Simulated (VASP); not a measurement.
# VSe2 with rev-vdW-DF2 + U: from relaxation to properties, part 5 of 9

What structure does VSe2 take at this level, and what are its properties? The start is a cell from a database of measured crystal structures.

VASP 6.6.1, plane waves and PAW; the level of theory is named at each step.

So far, largest spin moment in the PAW sphere (μB): step 2 (magnetic order: ferromagnetic) 1.32; step 3 (magnetic order: antiferromagnetic, q = (0, 0, 1/2)) 1.31; step 4 (magnetic order: antiferromagnetic, q = (1/2, 1/2, 1/2)) 1.32; step 5 (magnetic order: antiferromagnetic, q = (1/2, 1/2, 0)) 1.33.

The database entry behind the starting cell differs from later determinations by our own check (c about 0.5 % long), so it need not match the best structure at ambient conditions.

## 7. Full relaxation (rev-vdW-DF2 + U)

This step: rev-vdW-DF2, DFT+U (V d 4 eV), spin-polarised from an antiferromagnetic start; plane waves and PAW (V_sv, Se) (VASP 6.6.1).

The start need not lie at this functional's minimum. ISIF = 3 frees volume, shape and positions, and EDIFFG sets the threshold on forces and stress at which the search stops.

The input, INCAR:

```
SYSTEM = VSe2
PREC = Accurate
ENCUT = 400
EDIFF = 1E-06
NELM = 100
ISMEAR = 0
SIGMA = 0.05
LREAL = .FALSE.
ALGO = Normal
GGA = MK
AGGAC = 0
LUSE_VDW = .TRUE.
PARAM1 = 0.1234
PARAM2 = 0.711357
ZAB_VDW = -1.8867
LASPH = .TRUE.
NBANDS = 34
ISPIN = 2
MAGMOM = 1.32 -1.32 -0.04 0.04 0.04 -0.04
LDAU = .TRUE.
LDAUTYPE = 2
LDAUL = 2 -1
LDAUU = 4 0
LDAUJ = 0 0
LDAUPRINT = 1
LMAXMIX = 4
LORBIT = 11
LWAVE = .FALSE.
LCHARG = .FALSE.
KPAR = 8
IBRION = 2
NSW = 60
ISIF = 3
EDIFFG = -0.01
```

The input, POSCAR:

```
VSe2
1.0
    6.7100000000      0.0000000000      0.0000000000
    1.6775000000      2.9055152297      0.0000000000
    3.3550000000      0.0000000000      6.1340000000
V Se
2 4
Direct
    0.0000000000      0.0000000000      0.0000000000
    0.5000000000      0.0000000000      0.0000000000
    0.7083333333      0.6666666667      0.2500000000
    0.2083333333      0.6666666667      0.2500000000
    0.7916666667      0.3333333333      0.7500000000
    0.2916666667      0.3333333333      0.7500000000
```

The input, KPOINTS:

```
Automatic mesh
0
Gamma
8 8 8
0 0 0
```

Potentials, in the order of the species: V_sv and Se (PBE family, release 64).

Started as:

```
> mpirun -np 8 vasp_std
```

Log:

```text
[... set-up lines as in an earlier step ...]
 entering main loop
       N       E                     dE             d eps       ncg     rms          rms(c)
DAV:   1     0.452295275619E+03    0.45230E+03   -0.22121E+04 23296   0.116E+03
DAV:   2     0.126043521243E+02   -0.43969E+03   -0.41963E+03 23000   0.356E+02
DAV:   3    -0.229406073332E+02   -0.35545E+02   -0.34348E+02 25590   0.920E+01
DAV:   4    -0.238648351251E+02   -0.92423E+00   -0.91914E+00 24298   0.136E+01
DAV:   5    -0.238747904505E+02   -0.99553E-02   -0.99511E-02 23978   0.163E+00    0.293E+01
DAV:   6    -0.281208708851E+02   -0.42461E+01   -0.55008E+01 24250   0.622E+01    0.364E+01
DAV:   7    -0.182493956752E+02    0.98715E+01   -0.69361E+01 23532   0.669E+01    0.125E+01
DAV:   8    -0.174273428067E+02    0.82205E+00   -0.64919E+00 21044   0.134E+01    0.517E+00
DAV:   9    -0.174397869686E+02   -0.12444E-01   -0.12983E+00 22172   0.548E+00    0.298E+00
DAV:  10    -0.176413966519E+02   -0.20161E+00   -0.52857E-01 22894   0.272E+00    0.252E+00
DAV:  11    -0.177706250542E+02   -0.12923E+00   -0.31251E-01 23316   0.281E+00    0.142E+00
DAV:  12    -0.177868318208E+02   -0.16207E-01   -0.75487E-02 22050   0.187E+00    0.128E+00
DAV:  13    -0.178614191446E+02   -0.74587E-01   -0.18698E-01 24494   0.255E+00    0.615E-01
DAV:  14    -0.178680160621E+02   -0.65969E-02   -0.24489E-02 23438   0.932E-01    0.438E-01
DAV:  15    -0.178685208784E+02   -0.50482E-03   -0.25923E-03 22156   0.373E-01    0.236E-01
DAV:  16    -0.178693965265E+02   -0.87565E-03   -0.10576E-03 23304   0.214E-01    0.176E-01
DAV:  17    -0.178702918763E+02   -0.89535E-03   -0.16652E-03 23826   0.345E-01    0.820E-02
DAV:  18    -0.178705773019E+02   -0.28543E-03   -0.63409E-04 21590   0.147E-01    0.622E-02
DAV:  19    -0.178706926742E+02   -0.11537E-03   -0.48566E-04 21010   0.113E-01    0.434E-02
DAV:  20    -0.178707601850E+02   -0.67511E-04   -0.15958E-04 21808   0.650E-02    0.353E-02
DAV:  21    -0.178708234946E+02   -0.63310E-04   -0.18724E-04 22764   0.666E-02    0.315E-02
DAV:  22    -0.178708522821E+02   -0.28787E-04   -0.21023E-04 21592   0.728E-02    0.280E-02
DAV:  23    -0.178708834500E+02   -0.31168E-04   -0.24642E-04 21916   0.742E-02    0.207E-02
DAV:  24    -0.178709311190E+02   -0.47669E-04   -0.28018E-04 21640   0.824E-02    0.860E-03
DAV:  25    -0.178709420697E+02   -0.10951E-04   -0.11913E-04 21300   0.497E-02    0.669E-03
DAV:  26    -0.178709462739E+02   -0.42041E-05   -0.17154E-05 21152   0.193E-02    0.482E-03
DAV:  27    -0.178709464115E+02   -0.13761E-06   -0.21868E-06 13434   0.759E-03
   1 F= -.17870946E+02 E0= -.17870655E+02  d E =-.178709E+02  mag=    -0.0000
 curvature:   0.00 expect dE= 0.000E+00 dE for cont linesearch  0.000E+00
 trial: gam= 0.00000 g(F)=  0.119E+00 g(S)=  0.761E+00 ort = 0.000E+00 (trialstep = 0.100E+01)
 search vector abs. value=  0.880E+00
 bond charge predicted
       N       E                     dE             d eps       ncg     rms          rms(c)
DAV:   1    -0.352153581890E+02   -0.17344E+02   -0.21451E+02 20412   0.134E+02    0.473E+01
DAV:   2    -0.682097264725E+02   -0.32994E+02   -0.44743E+02 27080   0.207E+02    0.421E+01
DAV:   3    -0.310400381854E+02    0.37170E+02   -0.11000E+02 23080   0.587E+01    0.219E+01
DAV:   4    -0.194658305753E+02    0.11574E+02   -0.16572E+01 24060   0.229E+01    0.117E+01
DAV:   5    -0.178070934015E+02    0.16587E+01   -0.78285E+00 25040   0.133E+01    0.452E+00
DAV:   6    -0.180674482836E+02   -0.26035E+00   -0.85178E-01 22800   0.740E+00    0.378E+00
DAV:   7    -0.178902095514E+02    0.17724E+00   -0.30118E-01 23108   0.522E+00    0.137E+00
DAV:   8    -0.179090623136E+02   -0.18853E-01   -0.18758E-01 23576   0.238E+00    0.118E+00
DAV:   9    -0.179028408676E+02    0.62214E-02   -0.33167E-02 22936   0.165E+00    0.402E-01
DAV:  10    -0.179041107011E+02   -0.12698E-02   -0.39312E-03 23808   0.393E-01    0.246E-01
DAV:  11    -0.179054358249E+02   -0.13251E-02   -0.23686E-03 23704   0.357E-01    0.127E-01
DAV:  12    -0.179061634114E+02   -0.72759E-03   -0.10852E-03 21232   0.215E-01    0.121E-01
DAV:  13    -0.179068852087E+02   -0.72180E-03   -0.16988E-03 23524   0.292E-01    0.860E-02
DAV:  14    -0.179076483239E+02   -0.76312E-03   -0.40907E-03 21768   0.404E-01    0.734E-02
DAV:  15    -0.179081262677E+02   -0.47794E-03   -0.32328E-03 23468   0.339E-01    0.586E-02
DAV:  16    -0.179084125056E+02   -0.28624E-03   -0.21062E-03 21808   0.247E-01    0.402E-02
DAV:  17    -0.179085794376E+02   -0.16693E-03   -0.31414E-04 23536   0.914E-02    0.217E-02
DAV:  18    -0.179086288167E+02   -0.49379E-04   -0.17876E-04 23120   0.749E-02    0.207E-02
DAV:  19    -0.179086397696E+02   -0.10953E-04   -0.37101E-04 22448   0.113E-01    0.159E-02
DAV:  20    -0.179086681990E+02   -0.28429E-04   -0.10746E-04 23568   0.534E-02    0.863E-03
DAV:  21    -0.179086764410E+02   -0.82420E-05   -0.63170E-06 18720   0.221E-02    0.353E-03
DAV:  22    -0.179086760174E+02    0.42358E-06   -0.37156E-06 12472   0.119E-02
   2 F= -.17908676E+02 E0= -.17907677E+02  d E =-.377296E-01  mag=    -0.0000
[... from here on, the cycles between the ionic steps are left out ...]
   3 F= -.18083055E+02 E0= -.18082487E+02  d E =-.212108E+00  mag=    -0.0000
   4 F= -.18083074E+02 E0= -.18082521E+02  d E =-.212128E+00  mag=    -0.0000
   5 F= -.18097766E+02 E0= -.18097137E+02  d E =-.146920E-01  mag=     0.0000
   6 F= -.18104397E+02 E0= -.18103621E+02  d E =-.213221E-01  mag=    -0.0000
   7 F= -.18107310E+02 E0= -.18106611E+02  d E =-.291351E-02  mag=     0.0000
   8 F= -.18107370E+02 E0= -.18106658E+02  d E =-.297312E-02  mag=    -0.0000
   9 F= -.18108128E+02 E0= -.18107455E+02  d E =-.758109E-03  mag=    -0.0000
  10 F= -.18108263E+02 E0= -.18107614E+02  d E =-.893459E-03  mag=    -0.0000
  11 F= -.18108757E+02 E0= -.18108133E+02  d E =-.494236E-03  mag=    -0.0000
  12 F= -.18109610E+02 E0= -.18109048E+02  d E =-.134701E-02  mag=    -0.0000
  13 F= -.18109694E+02 E0= -.18109156E+02  d E =-.143070E-02  mag=     0.0000
  14 F= -.18110119E+02 E0= -.18109610E+02  d E =-.424727E-03  mag=    -0.0000
 ZBRENT: can't locate minimum, use default step
 trial-energy change:   -0.000425  1 .order   -0.000434   -0.000474   -0.000394
 step:   2.7924(harm=  4.1052)  dis= 0.00821  next Energy=   -18.111088 (dE=-0.139E-02)
 bond charge predicted
       N       E                     dE             d eps       ncg     rms          rms(c)
DAV:   1    -0.181338210900E+02   -0.23703E-01   -0.71067E-01 20400   0.679E+00    0.139E+00
DAV:   2    -0.181505130910E+02   -0.16692E-01   -0.25688E-01 22668   0.477E+00    0.188E+00
DAV:   3    -0.181118773958E+02    0.38636E-01   -0.90083E-02 22716   0.292E+00    0.292E-01
DAV:   4    -0.181107847565E+02    0.10926E-02   -0.11232E-02 20508   0.510E-01    0.152E-01
DAV:   5    -0.181107889187E+02   -0.41622E-05   -0.41893E-04 21428   0.134E-01    0.681E-02
DAV:   6    -0.181108085107E+02   -0.19592E-04   -0.97859E-05 20944   0.471E-02    0.343E-02
DAV:   7    -0.181108174258E+02   -0.89151E-05   -0.33435E-05 23548   0.423E-02    0.111E-02
DAV:   8    -0.181108245595E+02   -0.71337E-05   -0.58905E-06 18352   0.155E-02    0.780E-03
DAV:   9    -0.181108273797E+02   -0.28202E-05   -0.62212E-06 18700   0.156E-02    0.522E-03
DAV:  10    -0.181108289633E+02   -0.15836E-05   -0.41960E-06 14964   0.111E-02    0.420E-03
DAV:  11    -0.181108307351E+02   -0.17718E-05   -0.45825E-06 14012   0.114E-02    0.356E-03
DAV:  12    -0.181108323704E+02   -0.16353E-05   -0.11848E-05 17816   0.179E-02    0.290E-03
DAV:  13    -0.181108334411E+02   -0.10707E-05   -0.95043E-06 17140   0.157E-02    0.213E-03
DAV:  14    -0.181108342333E+02   -0.79223E-06   -0.37685E-06 13980   0.990E-03
  15 F= -.18110834E+02 E0= -.18110392E+02  d E =-.114041E-02  mag=    -0.0000
 curvature:  -4.29 expect dE=-0.437E-03 dE for cont linesearch -0.462E-04
 trial: gam=-0.12854 g(F)=  0.664E-05 g(S)=  0.953E-04 ort = 0.134E-03 (trialstep = 0.112E+01)
 search vector abs. value=  0.950E-04
 reached required accuracy - stopping structural energy minimisation
```

It took 56 min on 8 MPI ranks of AMD EPYC 7R43, shared host; peak memory 8.2 GiB; 7.4 h of CPU time.

OUTCAR, selected parts (step 7):

```text
   NELECT =      50.0000    total number of electrons

atom =   1  type =  1  l = 2

 onsite density matrix

spin component  1

  0.3675 -0.0650  0.1917  0.0007 -0.0762
 -0.0650  0.3621 -0.0694 -0.0302 -0.0744
  0.1917 -0.0694  0.7277  0.1202 -0.1107
  0.0007 -0.0302  0.1202  0.3970 -0.0650
 -0.0762 -0.0744 -0.1107 -0.0650  0.2796

spin component  2

  0.1377 -0.0006 -0.0131 -0.0989 -0.0016
 -0.0006  0.2320 -0.0016  0.0201 -0.0995
 -0.0131 -0.0016  0.0497  0.0027  0.0076
 -0.0989  0.0201  0.0027  0.2087 -0.0006
 -0.0016 -0.0995  0.0076 -0.0006  0.1359

 occupancies and eigenvectors

  o =  0.0441  v =  0.0000  0.0000  0.0000  0.0000  0.0000 -0.3278  0.1127 -0.8977 -0.1952  0.1892      0.0000  0.0000  0.0000  0.0000  0.0000  0.0000  0.0000  0.0000  0.0000  0.0000
  o =  0.0701  v =  0.0000  0.0000  0.0000  0.0000  0.0000  0.6107 -0.2790 -0.4374  0.4832 -0.3526      0.0000  0.0000  0.0000  0.0000  0.0000  0.0000  0.0000  0.0000  0.0000  0.0000
  o =  0.0756  v =  0.0000  0.0000  0.0000  0.0000  0.0000  0.4298  0.4424  0.0000  0.2554  0.7445      0.0000  0.0000  0.0000  0.0000  0.0000  0.0000  0.0000  0.0000  0.0000  0.0000
  o =  0.1657  v = -0.4240 -0.4590  0.0000 -0.2650 -0.7344  0.0000  0.0000  0.0000  0.0000  0.0000      0.0000  0.0000  0.0000  0.0000  0.0000  0.0000  0.0000  0.0000  0.0000  0.0000
  o =  0.2713  v =  0.0000  0.0000  0.0000  0.0000  0.0000  0.5192  0.3993 -0.0522 -0.6917 -0.2998      0.0000  0.0000  0.0000  0.0000  0.0000  0.0000  0.0000  0.0000  0.0000  0.0000
  o =  0.2879  v =  0.6987 -0.1544 -0.5037  0.2674 -0.4034  0.0000  0.0000  0.0000  0.0000  0.0000      0.0000  0.0000  0.0000  0.0000  0.0000  0.0000  0.0000  0.0000  0.0000  0.0000
  o =  0.3030  v =  0.0000  0.0000  0.0000  0.0000  0.0000 -0.2554  0.7445 -0.0000  0.4298 -0.4424      0.0000  0.0000  0.0000  0.0000  0.0000  0.0000  0.0000  0.0000  0.0000  0.0000
  o =  0.3817  v =  0.3551  0.4532  0.1011 -0.7850 -0.2050  0.0000  0.0000  0.0000  0.0000  0.0000      0.0000  0.0000  0.0000  0.0000  0.0000  0.0000  0.0000  0.0000  0.0000  0.0000
  o =  0.4146  v = -0.2650  0.7344  0.0000  0.4240 -0.4590  0.0000  0.0000  0.0000  0.0000  0.0000      0.0000  0.0000  0.0000  0.0000  0.0000  0.0000  0.0000  0.0000  0.0000  0.0000
  o =  0.8840  v = -0.3683  0.1441 -0.8580 -0.2495  0.2127  0.0000  0.0000  0.0000  0.0000  0.0000      0.0000  0.0000  0.0000  0.0000  0.0000  0.0000  0.0000  0.0000  0.0000  0.0000

atom =   2  type =  1  l = 2

 onsite density matrix

spin component  1

spin component  2

 occupancies and eigenvectors

  o =  0.0441  v = -0.3278  0.1127 -0.8977 -0.1952  0.1892  0.0000  0.0000  0.0000  0.0000  0.0000      0.0000  0.0000  0.0000  0.0000  0.0000  0.0000  0.0000  0.0000  0.0000  0.0000
  o =  0.0701  v =  0.6107 -0.2790 -0.4374  0.4832 -0.3526  0.0000  0.0000  0.0000  0.0000  0.0000      0.0000  0.0000  0.0000  0.0000  0.0000  0.0000  0.0000  0.0000  0.0000  0.0000
  o =  0.0756  v =  0.4298  0.4424  0.0000  0.2554  0.7445  0.0000  0.0000  0.0000  0.0000  0.0000      0.0000  0.0000  0.0000  0.0000  0.0000  0.0000  0.0000  0.0000  0.0000  0.0000
  o =  0.1657  v =  0.0000  0.0000  0.0000  0.0000  0.0000 -0.4240 -0.4590  0.0000 -0.2650 -0.7344      0.0000  0.0000  0.0000  0.0000  0.0000  0.0000  0.0000  0.0000  0.0000  0.0000
  o =  0.2713  v =  0.5192  0.3993 -0.0522 -0.6917 -0.2998  0.0000  0.0000  0.0000  0.0000  0.0000      0.0000  0.0000  0.0000  0.0000  0.0000  0.0000  0.0000  0.0000  0.0000  0.0000
  o =  0.2879  v =  0.0000  0.0000  0.0000  0.0000  0.0000  0.6987 -0.1544 -0.5037  0.2674 -0.4034      0.0000  0.0000  0.0000  0.0000  0.0000  0.0000  0.0000  0.0000  0.0000  0.0000
  o =  0.3030  v = -0.2554  0.7445 -0.0000  0.4298 -0.4424  0.0000  0.0000  0.0000  0.0000  0.0000      0.0000  0.0000  0.0000  0.0000  0.0000  0.0000  0.0000  0.0000  0.0000  0.0000
  o =  0.3817  v =  0.0000  0.0000  0.0000  0.0000  0.0000  0.3551  0.4532  0.1011 -0.7850 -0.2050      0.0000  0.0000  0.0000  0.0000  0.0000  0.0000  0.0000  0.0000  0.0000  0.0000
  o =  0.4146  v =  0.0000  0.0000  0.0000  0.0000  0.0000 -0.2650  0.7344  0.0000  0.4240 -0.4590      0.0000  0.0000  0.0000  0.0000  0.0000  0.0000  0.0000  0.0000  0.0000  0.0000
  o =  0.8840  v =  0.0000  0.0000  0.0000  0.0000  0.0000 -0.3683  0.1441 -0.8580 -0.2495  0.2127      0.0000  0.0000  0.0000  0.0000  0.0000  0.0000  0.0000  0.0000  0.0000  0.0000

 E-fermi :   4.6178

 spin component 1
 k-point     1 :       0.0000    0.0000    0.0000
  band No.  band energies     occupation
    ...
     19       2.5320      1.00000
     20       3.1169      1.00000
     21       3.3295      1.00000
     22       3.8014      1.00000
     23       4.0663      1.00000
     24       4.7556      0.00005
     25       4.9970      0.00000
     26       5.1575      0.00000
     27       5.3175      0.00000
     28       5.7634      0.00000
    ...

 k-point     2 :       0.1250    0.0000    0.0000
  band No.  band energies     occupation
    ...
     19       2.5585      1.00000
     20       2.9230      1.00000
     21       3.2234      1.00000
     22       3.7662      1.00000
     23       4.1094      1.00000
     24       4.6373      0.28991
     25       4.7794      0.00000
     26       4.8918      0.00000
     27       5.4201      0.00000
     28       5.8162      0.00000
    ...

Total vdW correction in eV:      7.6401672

  Total       -0.0156167      0.0465174      0.0241799      0.0538097     -0.0194374      0.0341835
  in kB       -0.1957155      0.5829786      0.3030345      0.6743689     -0.2435990      0.4284038
  external PRESSURE =       0.2300992 kB  Pullay stress =       0.0000000 kB

 POSITION                                       TOTAL-FORCE (eV/Angst)
 -----------------------------------------------------------------------------------
      0.00000      0.00000      0.00000        -0.000000     -0.000000      0.000000
      3.51235     -0.03404      0.01229         0.000000     -0.000000      0.000000
      7.00027      1.93983      1.56071        -0.004304      0.002485      0.003116
      3.48792      1.97388      1.54842        -0.004304      0.002485      0.003116
      8.79864      0.90154      4.53981         0.004304     -0.002485     -0.003116
      5.28629      0.93559      4.52752         0.004304     -0.002485     -0.003116
 -----------------------------------------------------------------------------------
    total drift:                                0.000000      0.000000      0.000000

  FREE ENERGIE OF THE ION-ELECTRON SYSTEM (eV)
  ---------------------------------------------------
  free  energy   TOTEN  =       -18.1108342333 eV

  energy  without entropy=      -18.1099507467  energy(sigma->0) =      -18.11039249

Total vdW correction in eV:      7.6401672

 reached required accuracy - stopping structural energy minimisation

 magnetization (x)
# of ion       s       p       d       tot
------------------------------------------
    1        0.012   0.010   1.365   1.387
    2       -0.012  -0.010  -1.365  -1.387
    3       -0.002  -0.054   0.002  -0.054
    4        0.002   0.054  -0.002   0.054
    5        0.002   0.054  -0.002   0.054
    6       -0.002  -0.054   0.002  -0.054
--------------------------------------------------
tot          0.000   0.000  -0.000  -0.000

[... 7 parts as in an earlier step ...]

[... 10 further parts left out ...]
```

CONTCAR:

```
VSe2
   1.00000000000000
     7.0247040422713596   -0.0680874667972959    0.0245781477400224
     1.7266932726049120    2.9907204772427352   -0.0000000000000138
     3.5351644281286232   -0.0472144827169021    6.0636591317179036
  V               Se
     2     4
Direct
     0.0000000000000000    0.0000000000000000    0.0000000000000000
     0.5000000000000000    0.0000000000000000    0.0000000000000000
     0.7040686783118889    0.6686642727081475    0.2545340979599270
     0.2040686783118890    0.6686642727081475    0.2545340979599270
     0.7959313216881111    0.3313357272918525    0.7454659020400730
     0.2959313216881110    0.3313357272918525    0.7454659020400730
```

The magnetic order is the lowest of the few collinear ones that converged above; longer or canted patterns were not tried. The cell is doubled for it, so bands and modes from the zone boundary of the chemical cell fold onto Γ and the labels are those of the larger cell. The run keeps the 4 symmetry operations of its start, so it cannot find a distortion of lower symmetry.

The steps of the relaxation:

```
step  energy less that of the first step (eV)  largest force (eV/Å)  pressure (GPa)  volume (Å³)
   1                                   0.0000                0.7851            7.47       119.59
   2                                  -0.0377                0.8290           -5.07       136.39
   3                                  -0.2121                0.1503            0.02       127.91
   4                                  -0.2121                0.1350            0.16       127.74
   5                                  -0.2268                0.0685            0.12       128.32
   6                                  -0.2335                0.0971            0.11       129.09
   7                                  -0.2364                0.0244           -0.22       129.64
   8                                  -0.2364                0.0301           -0.18       129.58
   9                                  -0.2372                0.0510            0.02       129.15
  10                                  -0.2373                0.0659            0.15       128.89
  11                                  -0.2378                0.0556            0.11       128.83
  12                                  -0.2387                0.0234           -0.01       128.64
  13                                  -0.2387                0.0102           -0.07       128.55
  14                                  -0.2392                0.0089           -0.06       128.37
  15                                  -0.2399                0.0059            0.02       127.84
```

```
     cell as run  before  after  change
           a (Å)   6.710  7.025  +4.7 %
           b (Å)   3.355  3.453  +2.9 %
           c (Å)   6.992  7.019  +0.4 %
           α (°)   76.12  75.76  -0.5 %
           β (°)   61.32  59.55  -2.9 %
           γ (°)   60.00  60.56  +0.9 %
volume (Å³/atom)   19.93  21.31  +6.9 %
```

The atoms that moved most (Å, as changes of fractional coordinates times the final cell):

```
atom      dx      dy      dz  length
 Se3  -0.010   0.006   0.027   0.030
 Se5   0.010  -0.006  -0.027   0.030
 Se4  -0.010   0.006   0.027   0.030
 Se6   0.010  -0.006  -0.027   0.030
```

The relaxed structure:

```xyz
6
Lattice="7.0247 -0.0681 0.0246 1.7267 2.9907 0.0000 3.5352 -0.0472 6.0637" Properties=species:S:1:pos:R:3 pbc="T T T"
V     0.0000    0.0000    0.0000
V     3.5124   -0.0340    0.0123
Se    7.0003    1.9398    1.5607
Se    3.4879    1.9739    1.5484
Se    8.7986    0.9015    4.5398
Se    5.2863    0.9356    4.5275
```

Numbers from this step:

```yaml
irreducible_k_points: 150
free_energy_toten: -18.11 eV
energy_at_zero_smearing: -18.11 eV
fermi_energy: 4.618 eV
pressure: 0.02301 GPa
scf_cycles_over_all_ionic_steps: 208
```

Spin moment in the PAW sphere by atom:

```
atom  spin moment in the PAW sphere (μB)
  V1                                1.39
  V2                               -1.39
 Se3                               -0.05
 Se4                                0.05
 Se5                                0.05
 Se6                               -0.05
```

It ends with a largest force of 0.006 eV/Å and a pressure of 0.02 GPa.

[end of part 5 of 9]

[Lines on the potential files, build, host, timing and source positions are cut from VASP's logs without a mark.]

[Logs are printed without paths, hosts, clocks, repeated set-up lines and the standing remarks that a program may print on its own settings, such as how far it seeks lower states.]

[Hosts, paths, dates, database ids (printed as entryN), source tags and the programs' standing remarks are cut or masked in the printed files.]

[A measured line is paired with the nearest computed mode of its activity, which favours agreement.]

[In band tables of VASP the shares of atoms and orbitals are scaled to a sum of 1 inside the atoms' spheres.]
